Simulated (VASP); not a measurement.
# Ir3Os (Pm-3m) in VASP: a series of runs

The runs below take Ir3Os through single point, with PBEsol, LDA, BLYP.

All numbers are computed with VASP 6.6.1; they aren't measurements. Logs are shortened: lines on timing, memory, paths and dates and some standing lists are left out, and cuts for length are marked.

## (1) The cell of the first run

It takes space group Pm-3m (No. 221, cubic). The conventional cell has a = 3.848 Å, b = 3.848 Å, c = 3.848 Å, α = 90.00°, β = 90.00°, γ = 90.00°. Within 3.6 Å of Os (site symmetry m-3m) lie 12 Ir at 2.72 Å. Within 3.6 Å of Ir (site symmetry 4/mmm) lie 4 Os at 2.72 Å and 8 Ir at 2.72 Å.

## (2) Single point, PBEsol

INCAR

```
ALGO = Normal
EDIFF = 1E-7
ENCUT = 520
GGA = PS
ISIF = 2
ISMEAR = -1
LASPH = T
LCHARG = T
LELF = T
LREAL = F
LVHAR = T
LWAVE = F
NBANDS = 26
NELM = 80
PREC = Accurate
SIGMA = 0.15
```

KPOINTS

```
k-points
0
Gamma
  6 6 6
```

POSCAR

```
Ir3Os
1.0
    3.8480740000      0.0000000000      0.0000000000
    0.0000000000      3.8480740000      0.0000000000
    0.0000000000      0.0000000000      3.8480740000
Os Ir
1 3
Direct
    0.0000000000      0.0000000000      0.0000000000
    0.0000000000      0.5000000000      0.5000000000
    0.5000000000      0.5000000000      0.0000000000
    0.5000000000      0.0000000000      0.5000000000
```

Potentials or basis: VASP PAW PBE potentials, release 64 (Os, Ir).

Run with:

```
cat potpaw_PBE.64/Os/POTCAR potpaw_PBE.64/Ir/POTCAR > POTCAR
mpirun -np 1 vasp_std > vasp.out
```

OUTCAR:

```text
EDIFF = 1E-7
   ENCUT = 520
   GGA = PS
   ISIF = 2
   ISMEAR = -1
   LASPH = T
   LREAL = F
   NELM = 80
   PREC = Accurate

 ion  position               nearest neighbor table
   1  0.000  0.000  0.000-   2 2.72   3 2.72   4 2.72   2 2.72   4 2.72   2 2.72   3 2.72   2 2.72
                             3 2.72   4 2.72   4 2.72   3 2.72
   2  0.000  0.500  0.500-   1 2.72   3 2.72   4 2.72   1 2.72   3 2.72   1 2.72   4 2.72   1 2.72
                             3 2.72   4 2.72   3 2.72   4 2.72
   3  0.500  0.500  0.000-   1 2.72   2 2.72   4 2.72   2 2.72   4 2.72   1 2.72   4 2.72   4 2.72
                             1 2.72   2 2.72   2 2.72   1 2.72
   4  0.500  0.000  0.500-   1 2.72   2 2.72   3 2.72   1 2.72   3 2.72   2 2.72   3 2.72   3 2.72
                             1 2.72   2 2.72   1 2.72   2 2.72

  LATTYP: Found a simple cubic cell.
 ALAT       =     3.8480740000

  Lattice vectors:

 A1 = (   3.8480740000,   0.0000000000,   0.0000000000)
 A2 = (   0.0000000000,   3.8480740000,   0.0000000000)
 A3 = (   0.0000000000,   0.0000000000,   3.8480740000)

Analysis of symmetry for initial positions (statically):
=====================================================================
 Subroutine PRICEL returns:
 Original cell was already a primitive cell.

 Routine SETGRP: Setting up the symmetry group for a
 simple cubic supercell.

 Subroutine GETGRP returns: Found 48 space group operations
 (whereof 48 operations were pure point group operations)
 out of a pool of 48 trial point group operations.

The static configuration has the point symmetry O_h .

Analysis of symmetry for dynamics (positions and initial velocities):
=====================================================================
 Subroutine PRICEL returns:
 Original cell was already a primitive cell.

 Routine SETGRP: Setting up the symmetry group for a
 simple cubic supercell.

 Subroutine GETGRP returns: Found 48 space group operations
 (whereof 48 operations were pure point group operations)
 out of a pool of 48 trial point group operations.

The dynamic configuration has the point symmetry O_h .

 Subroutine INISYM returns: Found 48 space group operations
 (whereof 48 operations are pure point group operations),
 and found     1 'primitive' translations

----------------------------------------------------------------------------------------

                                     Primitive cell

  volume of cell :      56.9810

  direct lattice vectors                    reciprocal lattice vectors
     3.848074000  0.000000000  0.000000000     0.259870262  0.000000000  0.000000000
     0.000000000  3.848074000  0.000000000     0.000000000  0.259870262  0.000000000
     0.000000000  0.000000000  3.848074000     0.000000000  0.000000000  0.259870262

  length of vectors
     3.848074000  3.848074000  3.848074000     0.259870262  0.259870262  0.259870262

  position of ions in fractional coordinates (direct lattice)
     0.000000000  0.000000000  0.000000000
     0.000000000  0.500000000  0.500000000
     0.500000000  0.500000000  0.000000000
     0.500000000  0.000000000  0.500000000

  ion indices of the primitive-cell ions
   primitive index   ion index
                 1           1
                 2           2
                 3           3
                 4           4

----------------------------------------------------------------------------------------

 KPOINTS: k-points

Automatic generation of k-mesh.
 Grid dimensions read from file:
 generate k-points for:    6    6    6

 Generating k-lattice:

  Cartesian coordinates                     Fractional coordinates (reciprocal lattice)
     0.043311710  0.000000000  0.000000000     0.166666667  0.000000000  0.000000000
     0.000000000  0.043311710  0.000000000     0.000000000  0.166666667  0.000000000
     0.000000000  0.000000000  0.043311710     0.000000000  0.000000000  0.166666667

  Length of vectors
     0.043311710  0.043311710  0.043311710

  Shift w.r.t. Gamma in fractional coordinates (k-lattice)
     0.000000000  0.000000000  0.000000000

 Subroutine IBZKPT returns following result:
 ===========================================

 Found     20 irreducible k-points:

 Following reciprocal coordinates:
            Coordinates               Weight
  0.000000  0.000000  0.000000      1.000000
  0.166667  0.000000  0.000000      6.000000
  0.333333  0.000000  0.000000      6.000000
  0.500000  0.000000  0.000000      3.000000
  0.166667  0.166667  0.000000     12.000000
  0.333333  0.166667  0.000000     24.000000
[... 12 lines left out ...]
  0.500000  0.500000  0.333333      6.000000
  0.500000  0.500000  0.500000      1.000000
   k-points           NKPTS =     20   k-points in BZ     NKDIM =     20   number of bands    NBANDS=     26
   number of dos      NEDOS =    301   number of ions     NIONS =      4
   total plane-waves  NPLWV =  27000
   dimension x,y,z NGX =    30 NGY =   30 NGZ =   30
   dimension x,y,z NGXF=    60 NGYF=   60 NGZF=   60
   ions per type =               1   3
   NGX,Y,Z   is equivalent  to a cutoff of  12.96, 12.96, 12.96 a.u.
   NGXF,Y,Z  is equivalent  to a cutoff of  25.92, 25.92, 25.92 a.u.
 SYSTEM =  unknown system
   PREC   = accura    normal or accurate (medium, high low for compatibility)
   ISTART =      0    job   : 0-new  1-cont  2-samecut
   ICHARG =      2    charge: 1-file 2-atom 10-const
   ISPIN  =      1    spin polarized calculation?
   LNONCOLLINEAR =      F non collinear calculations
   LSORBIT =      F    spin-orbit coupling
   LASPH  =      T    aspherical Exc in radial PAW
   ENCUT  =  520.0 eV  38.22 Ry    6.18 a.u.   7.15  7.15  7.15*2*pi/ulx,y,z
   NELM   =     80;   NELMIN=  2; NELMDL= -5     # of ELM steps
   EDIFF  = 0.1E-06   stopping-criterion for ELM
   LREAL  =      F    real-space projection
   EDIFFG = 0.1E-05   stopping-criterion for IOM
   NSW    =      0    number of steps for IOM
   IBRION =     -1    ionic relax: 0-MD 1-quasi-New 2-CG
   NFREE  =      0    steps in history (QN), initial steepest desc. (CG)
   ISIF   =      2    stress and relaxation
   ISYM   =      2    0-nonsym 1-usesym 2-fastsym
   POTIM  = 0.5000    time-step for ionic-motion
   TEBEG  =    0.0;   TEEND  =   0.0 temperature during run
   PSTRESS=    0.0 pullay stress
   NELECT =      35.0000    total number of electrons
   NUPDOWN=      -1.0000    fix difference up-down
   EMIN   =  10.00;   EMAX   =-10.00  energy-range for DOS
   EFERMI =   0.00;   METHOD = LEGACY
   ISMEAR =    -1;   SIGMA  =   0.15  broadening in eV -4-tet -1-fermi 0-gaus
   EFERMI_NEDOS =   21; number of points for ismear=-14 and -15
   IALGO  =     38    algorithm
   IMIX   =      4    mixing-type and parameters
     AMIX     =   0.40;   BMIX     =  1.00
     AMIX_MAG =   1.60;   BMIX_MAG =  1.00
  volume/ion in A,a.u.               =      14.25        96.13
  Fermi-wavevector in a.u.,A,eV,Ry     =   1.391620  2.629781 26.349140  1.936607
  Thomas-Fermi vector in A             =   2.515442
   LORBIT       =      0    0 simple, 1 ext, 2 COOP (PROOUT), +10 PAW based schemes
   GGA     = PS    functional components
   LHFCALC =     F    Hartree Fock is set to
   AEXX    =    0.0000 exact exchange contribution
   IVDW    =     0    specifies the selected vdW correction
   LEPSILON=     F    determine dielectric tensor
   LRPA    =     F    only Hartree local field effects (RPA)
 non-spin polarized calculation
  energy-cutoff  :      520.00
  volume of cell :       56.98
 maximum number of plane-waves:      1568
 NGX is ok and might be reduce to    30
   NGX = 15   NGY = 15   NGZ = 15

 number of electron      34.9999998 magnetization

 Free energy of the ion-electron system (eV)
  ---------------------------------------------------
  ext. energy  EPLUGINS =         0.00000000
  ---------------------------------------------------
  free energy    TOTEN  =       -41.69822183 eV

  energy without entropy =      -41.42526682  energy(sigma->0) =      -41.56174432

 E-fermi :   9.8294     XC(G=0): -14.0587

 val. band max:        9.7750109242   @ k =   0.5000   0.5000   0.1667
 cond. band min:       9.8384444353   @ k =   0.3333   0.3333   0.0000
 fundamental gap:      0.0634335112
 Fermi energy:         9.8293984189

 k-point     1 :       0.0000    0.0000    0.0000
  band No.  band energies     occupation
      1      -1.1957      2.00000
      2       2.0255      2.00000
      3       2.0721      2.00000
      4       2.0721      2.00000
      5       2.6555      2.00000
      6       2.6555      2.00000
[... 18 lines left out ...]
     25      20.4612      0.00000
     26      20.4622      0.00000

 k-point     2 :       0.1667    0.0000    0.0000
  band No.  band energies     occupation
      1      -0.7849      2.00000
      2       2.2201      2.00000
      3       2.3561      2.00000
      4       2.3965      2.00000
      5       2.8365      2.00000
      6       2.9401      2.00000
[... 18 lines left out ...]
     25      19.1419      0.00000
     26      19.6221      0.00000

 k-point     3 :       0.3333    0.0000    0.0000
  band No.  band energies     occupation
      1       0.3540      2.00000
      2       2.4457      2.00000
      3       3.1258      2.00000
      4       3.2200      2.00000
      5       3.3556      2.00000
      6       3.7788      2.00000
[... 18 lines left out ...]
     25      18.1870      0.00000
     26      18.7673      0.00000

 k-point     4 :       0.5000    0.0000    0.0000
  band No.  band energies     occupation
      1       1.7418      2.00000
      2       1.8431      2.00000
      3       3.6496      2.00000
      4       3.8060      2.00000
      5       4.0215      2.00000
      6       4.2985      2.00000
[... 18 lines left out ...]
     25      19.0458      0.00000
     26      19.0488      0.00000
[... 380 lines left out ...]
      1       2.0868      2.00000
      2       2.1307      2.00000
      3       2.6021      2.00000
      4       2.6039      2.00000
      5       5.3112      2.00000
      6       5.3940      2.00000
[... 18 lines left out ...]
     25      16.9270      0.00000
     26      17.1042      0.00000

 k-point    19 :       0.5000    0.5000    0.3333
  band No.  band energies     occupation
      1       2.1216      2.00000
      2       2.1216      2.00000
      3       2.1264      2.00000
      4       2.1745      2.00000
      5       5.7359      2.00000
      6       5.7359      2.00000
[... 18 lines left out ...]
     25      17.8730      0.00000
     26      17.9219      0.00000

 k-point    20 :       0.5000    0.5000    0.5000
  band No.  band energies     occupation
      1       1.8552      2.00000
      2       1.8552      2.00000
      3       1.8552      2.00000
      4       1.9080      2.00000
      5       5.8716      2.00000
      6       5.8716      2.00000
[... 18 lines left out ...]
     25      17.3375      0.00000
     26      17.3375      0.00000

------------------------ aborting loop because EDIFF is reached ----------------------------------------

  FORCE on cell =-STRESS in cart. coord.  units (eV):
  Direction    XX          YY          ZZ          XY          YZ          ZX
  --------------------------------------------------------------------------------------
  -------------------------------------------------------------------------------------
  Total       -1.8655086     -1.8655086     -1.8655086      0.0000000     -0.0000000      0.0000000
  in kB      -52.4538768    -52.4538768    -52.4538768      0.0000000     -0.0000000      0.0000000
  external PRESSURE =     -52.4538768 kB  Pullay stress =       0.0000000 kB

 VOLUME and BASIS-vectors are now :
 -----------------------------------------------------------------------------
  energy-cutoff  :      520.00
  volume of cell :       56.98
      direct lattice vectors                 reciprocal lattice vectors
     3.848074000  0.000000000  0.000000000     0.259870262  0.000000000  0.000000000
     0.000000000  3.848074000  0.000000000     0.000000000  0.259870262  0.000000000
     0.000000000  0.000000000  3.848074000     0.000000000  0.000000000  0.259870262

 POSITION                                       TOTAL-FORCE (eV/Angst)
 -----------------------------------------------------------------------------------
      0.00000      0.00000      0.00000         0.000000      0.000000      0.000000
      0.00000      1.92404      1.92404         0.000000      0.000000      0.000000
      1.92404      1.92404      0.00000         0.000000      0.000000      0.000000
      1.92404      0.00000      1.92404         0.000000      0.000000      0.000000
 -----------------------------------------------------------------------------------
    total drift:                                0.000000      0.000000     -0.000000

  FREE ENERGIE OF THE ION-ELECTRON SYSTEM (eV)
  ---------------------------------------------------
  free  energy   TOTEN  =       -41.6982218315 eV

  energy  without entropy=      -41.4252668157  energy(sigma->0) =      -41.56174432
```

It took 52 s on 1 thread of AMD EPYC 7R13, shared host; peak memory 0.16 GiB.

What came out:

```yaml
Free_energy: -41.6982 eV
Pressure: -5.2 GPa
Band_gap_on_the_k_mesh: zero (an odd number of electrons rules out a gap without spin polarisation)
```

Caveat: the cell stands under tension; the PAW data sets were made with another functional, which shifts forces and pressure a little; spin-orbit coupling is left out, which moves the levels of the heavy elements.

[end of part 1 of 2]
